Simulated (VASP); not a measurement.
# Hf8O15 (a cell with a defect) in VASP: a series of runs

Hf8O15 (a cell with a defect) is run at these levels: PBE; tasks: single point.

Program: VASP 6.6.1. These are calculated values, not measurements. Logs are shortened: lines on timing, memory, paths and dates and some standing lists are left out, and cuts for length are marked.

### Step 1. The cell of the first run

The cell holds a defect, 23 atoms: a = 7.192 Å, b = 7.352 Å, c = 7.330 Å, α = 58.66°, β = 60.82°, γ = 60.52°.

### Step 2. Single point, PBE, collinear spin

File INCAR:

```
ALGO     = Normal         # electronic algorithm
EDIFF    = 1E-6           # SCF threshold, eV
ENCUT    = 520            # plane-wave cutoff, eV
GGA      = PE             # functional
GGA_COMPAT= False        
ISIF     = 2              # what is computed and relaxed
ISMEAR   = -1             # smearing method
ISPIN    = 2              # spin polarisation
LASPH    = True           # aspherical terms in the spheres
LCHARG   = False          # write CHGCAR
LMAXMIX  = 4              # l up to which the mixer works
LORBIT   = 11             # projections on sites
LREAL    = False          # projectors in reciprocal space
LWAVE    = False          # write WAVECAR
MAGMOM   = 0 0.04 0.01 0.02 0.03 0 0 0.04 0 0.02 0.01 0.01 0.02 0.02 0 0.01 0.01 0 0 0 0 0.02 0.01 # initial moments
NBANDS   = 106            # bands
NELECT   = 169.0        
NELM     = 200            # most SCF steps
NUPDOWN  = 1.0            # fixed moment
PREC     = Accurate       # precision mode
SIGMA    = 0.01           # smearing width, eV
```

File KPOINTS:

```
k-points
0
Gamma
  1 1 1
```

File POSCAR:

```
Hf8O15
1.0
    0.0000000000      5.0697034780      5.1017273329
    5.2943205230      0.0000000000      5.1017273329
    5.2943205230      5.0697034780      0.0000000000
Hf O
8 15
Direct
    0.2420303305      0.0060479514      0.0267318956
    0.7356116160      0.5100560418      0.5290574273
    0.2695142778      0.4696106276      0.9966949869
    0.7744652854      0.9684697411      0.4860377085
    0.2289941305      0.0183205692      0.5144107776
    0.7240828760      0.5262528782      0.0068899931
    0.2544470678      0.4895414804      0.4789922324
    0.7526674091      0.9859994203      0.9875137071
    0.0382280141      0.3350110897      0.0294926421
    0.5456533387      0.8330974827      0.5257982180
    0.4119613962      0.4652247867      0.6624664304
    0.9161451792      0.9570713923      0.1624026966
    0.0912018850      0.3722942046      0.3601713262
    0.6169989493      0.8950742823      0.8388600159
    0.3415471566      0.6445899462      0.1169308411
    0.1247924409      0.8693866905      0.4081409137
    0.6363874610      0.3539001007      0.9021258599
    0.3962292565      0.0946193396      0.1408320323
    0.8999053959      0.5893090859      0.6403430441
    0.2212795212      0.1582143680      0.7075659934
    0.7127198599      0.6606297295      0.2088229886
    0.0762817789      0.7961327727      0.8286154231
    0.5865462742      0.2855264582      0.3413658159
```

Potentials or basis: VASP PAW PBE potentials, release 64 (Hf_pv, O).

Started as:

```bash
> cat potpaw_PBE.64/Hf_pv/POTCAR potpaw_PBE.64/O/POTCAR > POTCAR
> mpirun -np 1 vasp_gam > vasp.out
```

OUTCAR:

```text
EDIFF = 1E-6
   ENCUT = 520
   GGA = PE
   ISIF = 2
   ISMEAR = -1
   ISPIN = 2
   LASPH = True
   LORBIT = 11
   LREAL = False
   NELECT = 169.0
   NELM = 200
   NUPDOWN = 1.0
   PREC = Accurate

 ion  position               nearest neighbor table
   1  0.242  0.006  0.027-  20 2.05   9 2.13  18 2.13  15 2.18  12 2.19  16 2.27  14 2.28   3 3.40
                             4 3.41   8 3.47   7 3.50   6 3.53   5 3.58   7 3.73   8 3.75   5 3.76
   2  0.736  0.510  0.529-  21 2.06  10 2.07  19 2.12  11 2.16  13 2.18  17 2.22   4 3.36   3 3.43
                             7 3.50   6 3.53   8 3.55   5 3.62   8 3.68   5 3.72   7 3.73   6 3.81
   3  0.270  0.470  0.997-  22 2.13  11 2.16  17 2.19   9 2.19  13 2.20  15 2.23  18 2.23   1 3.40
                             2 3.43   5 3.50   6 3.53   8 3.55   7 3.56   6 3.70   5 3.72   7 3.77
   4  0.774  0.968  0.486-  23 2.03  16 2.10  12 2.11  14 2.13  10 2.15  19 2.26   2 3.36   1 3.41
                             6 3.49   7 3.52   5 3.58   5 3.67   8 3.67   8 3.67   6 3.75   7 3.81
   5  0.229  0.018  0.514-  10 2.02  20 2.11  13 2.13  22 2.14  16 2.15  18 2.26   7 3.43   8 3.49
                             3 3.50   4 3.58   1 3.58   2 3.62   4 3.67   2 3.72   3 3.72   1 3.76
   6  0.724  0.526  0.007-   9 2.03  21 2.12  14 2.20  17 2.21  23 2.23  19 2.24  15 2.28   8 3.41
                             7 3.46   4 3.49   2 3.53   3 3.53   1 3.53   3 3.70   4 3.75   1 3.80
   7  0.254  0.490  0.479-  11 2.04  19 2.14  15 2.16  23 2.16  20 2.18  16 2.31  13 2.38   5 3.43
                             6 3.46   2 3.50   1 3.50   4 3.52   3 3.56   1 3.73   2 3.73   3 3.77
   8  0.753  0.986  0.988-  12 2.00  22 2.14  18 2.14  21 2.15  17 2.22  14 2.24   6 3.41   1 3.47
                             5 3.49   3 3.55   2 3.55   4 3.67   4 3.67   2 3.68   1 3.75   3 3.78
   9  0.038  0.335  0.029-   6 2.03   1 2.13   3 2.19
  10  0.546  0.833  0.526-   5 2.02   2 2.07   4 2.15
  11  0.412  0.465  0.662-   7 2.04   3 2.16   2 2.16
  12  0.916  0.957  0.162-   8 2.00   4 2.11   1 2.19
  13  0.091  0.372  0.360-   5 2.13   2 2.18   3 2.20   7 2.38
  14  0.617  0.895  0.839-   4 2.13   6 2.20   8 2.24   1 2.28
  15  0.342  0.645  0.117-   7 2.16   1 2.18   3 2.23   6 2.28
  16  0.125  0.869  0.408-   4 2.10   5 2.15   1 2.27   7 2.31
  17  0.636  0.354  0.902-   3 2.19   6 2.21   8 2.22   2 2.22
  18  0.396  0.095  0.141-   1 2.13   8 2.14   3 2.23   5 2.26
  19  0.900  0.589  0.640-   2 2.12   7 2.14   6 2.24   4 2.26
  20  0.221  0.158  0.708-   1 2.05   5 2.11   7 2.18
  21  0.713  0.661  0.209-   2 2.06   6 2.12   8 2.15
  22  0.076  0.796  0.829-   3 2.13   5 2.14   8 2.14
  23  0.587  0.286  0.341-   4 2.03   7 2.16   6 2.23

  LATTYP: Found a face centered orthorhombic cell.
 ALAT       =    10.1394069560
 B/A-ratio  =     1.0063167116
 C/A-ratio  =     1.0443057559

  Lattice vectors:

 A1 = (  -5.2943205230,   0.0000000000,  -5.1017273329)
[... 207 lines left out ...]
  energy without entropy =     -236.90894052  energy(sigma->0) =     -236.90894052

 E-fermi :   3.3839     XC(G=0): -11.3643

 val. band max:        4.7801901543   @ k =   0.0000   0.0000   0.0000
 cond. band min:       5.9234679732   @ k =   0.0000   0.0000   0.0000
 fundamental gap:      1.1432778189
 Fermi energy:         5.1217019200

 spin component 1

 k-point     1 :       0.0000    0.0000    0.0000
  band No.  band energies     occupation
      1     -26.6176      1.00000
      2     -26.6037      1.00000
      3     -26.5932      1.00000
      4     -26.5734      1.00000
      5     -26.5366      1.00000
      6     -26.5330      1.00000
[... 88 lines left out ...]
     95       8.6218      0.00000
     96       8.6530      0.00000
 Fermi energy:         3.3838535655

 spin component 2

 k-point     1 :       0.0000    0.0000    0.0000
  band No.  band energies     occupation
      1     -26.6058      1.00000
      2     -26.5975      1.00000
      3     -26.5748      1.00000
      4     -26.5356      1.00000
      5     -26.5170      1.00000
      6     -26.4916      1.00000
[... 88 lines left out ...]
     95       8.7001      0.00000
     96       8.7215      0.00000
 [bands above 96 left out]

------------------------ aborting loop because EDIFF is reached ----------------------------------------

  FORCE on cell =-STRESS in cart. coord.  units (eV):
  Direction    XX          YY          ZZ          XY          YZ          ZX
  --------------------------------------------------------------------------------------
  -------------------------------------------------------------------------------------
  Total      -14.2025357    -12.0001000    -17.3448757      1.5805869      2.3212001      0.9145198
  in kB      -83.0876437    -70.2029593   -101.4709547      9.2467460     13.5794801      5.3501215
  external PRESSURE =     -84.9205192 kB  Pullay stress =       0.0000000 kB

 VOLUME and BASIS-vectors are now :
 -----------------------------------------------------------------------------
  energy-cutoff  :      520.00
  volume of cell :      273.87
      direct lattice vectors                 reciprocal lattice vectors
     0.000000000  5.069703478  5.101727333    -0.094440825  0.098625098  0.098006022
     5.294320523  0.000000000  5.101727333     0.094440825 -0.098625098  0.098006022
     5.294320523  5.069703478  0.000000000     0.094440825  0.098625098 -0.098006022

 POSITION                                       TOTAL-FORCE (eV/Angst)
 -----------------------------------------------------------------------------------
      0.17355      1.36254      1.26563         0.111708      0.054723      0.479536
      5.50140      6.41150      6.35506         0.193281      0.019637      0.478673
      7.76309      6.41931      3.77081        -0.086347      0.066738      0.239100
      7.70063      6.39038      8.89198        -0.054896      0.039936      0.121504
      2.82045      3.76884      1.26173        -0.095183      0.006564      0.289211
      2.82263      3.70582      6.37887        -0.224183     -0.025196      0.352689
[... 15 lines left out ...]
      8.60194      4.58756      4.45082        -0.004874     -0.017157      0.007887
      3.31897      4.70424      4.44908        -0.022332      0.035846      0.008913
 -----------------------------------------------------------------------------------
    total drift:                               -0.000538      0.000207     -0.000082

  FREE ENERGIE OF THE ION-ELECTRON SYSTEM (eV)
  ---------------------------------------------------
  free  energy   TOTEN  =      -236.9089405237 eV

  energy  without entropy=     -236.9089405237  energy(sigma->0) =     -236.90894052

 total charge

# of ion       s       p       d       tot
------------------------------------------
    1        0.301   6.575   1.356   8.233
    2        0.308   6.567   1.404   8.279
    3        0.290   6.544   1.308   8.143
    4        0.312   6.596   1.403   8.312
    5        0.313   6.570   1.423   8.306
    6        0.297   6.566   1.341   8.205
[... 15 lines left out ...]
   22        1.557   3.505   0.000   5.062
   23        1.559   3.510   0.000   5.068
--------------------------------------------------
tot         25.786 105.458  10.962 142.206

 magnetization (x)

# of ion       s       p       d       tot
------------------------------------------
    1        0.003   0.000  -0.001   0.003
    2        0.013   0.027   0.062   0.103
    3        0.007   0.001   0.008   0.016
    4        0.005   0.017   0.044   0.066
    5        0.005   0.011   0.063   0.079
    6        0.002   0.000   0.001   0.004
[... 15 lines left out ...]
   22        0.003   0.013   0.000   0.016
   23        0.002   0.002   0.000   0.004
--------------------------------------------------
tot          0.077   0.159   0.273   0.510
```

stdout:

```text
POSCAR found type information on POSCAR HfO
 POSCAR found :  2 types and      23 ions
 scaLAPACK will be used
 -----------------------------------------------------------------------------
|                                                                             |
|                                                                             |
|     You have a (more or less) 'large supercell' and for larger cells it     |
|     might be more efficient to use real-space projection operators.         |
|     Therefore, try LREAL= Auto in the INCAR file.                           |
|     Mind: For very accurate calculation, you might also keep the            |
|     reciprocal projection scheme (i.e. LREAL=.FALSE.).                      |
|                                                                             |
 -----------------------------------------------------------------------------

 LDA part: xc-table for (Slater+PW92), standard interpolation
 POSCAR, INCAR and KPOINTS ok, starting setup
 FFT: planning ... GRIDC
 FFT: planning ... GRID_SOFT
 FFT: planning ... GRID
 WAVECAR not read
 entering main loop
 the old and the new charge density differ
 old charge density:   170.00000 new  169.00000
    0.141E+02
```

It took 3.6 min on 1 thread of Intel Xeon 8481C, shared host; peak memory 0.52 GiB.

What came out:

```
Free energy                                           : -236.9089 eV
Largest force                                         : 0.517 eV/Å
Net moment                                            : 1.00 μB per cell
Site moments                                          : Hf +0.00, +0.10, +0.02, +0.07, +0.08, +0.01, +0.12 (each value once); O +0.00, +0.01, +0.02 (each value once) μB
Valence electrons inside the program's atomic spheres : Hf 8.23, 8.28, 8.14, 8.31, 8.21, 8.20, 8.26 (each value once); O 5.08, 5.11, 5.10, 5.07, 5.09, 5.06 (each value once)
```

Forces in eV/Å, atoms in the order of the input:
```
Hf   0.112  0.055  0.480
Hf   0.193  0.020  0.479
Hf  -0.086  0.067  0.239
Hf  -0.055  0.040  0.122
Hf  -0.095  0.007  0.289
Hf  -0.224 -0.025  0.353
Hf  -0.079  0.090  0.227
Hf   0.243  0.122  0.052
O    0.109 -0.011 -0.070
O    0.013 -0.081 -0.016
O   -0.081  0.056 -0.094
O   -0.167 -0.016 -0.153
O    0.012  0.084 -0.177
O   -0.159  0.084 -0.207
O    0.115  0.012 -0.137
O    0.073 -0.185 -0.282
O   -0.018 -0.096 -0.301
O   -0.032 -0.133 -0.057
O    0.067 -0.115 -0.172
O    0.023 -0.002 -0.292
O    0.066  0.008 -0.298
O   -0.005 -0.017  0.008
O   -0.022  0.036  0.009
```

Caveat: the k points lie up to 1.06 Å⁻¹ apart, too coarse for converged energies, forces and pressures; the cell carries a net charge on a neutralising background, which shifts energy and pressure; the cell is charged against a uniform background, so pressure and absolute levels hang on convention; spin-orbit coupling is left out, which moves the levels of the heavy elements; the total moment is fixed, so each spin has its own Fermi level and the state may be an excited one.

(Continued in part 2 of 2.)
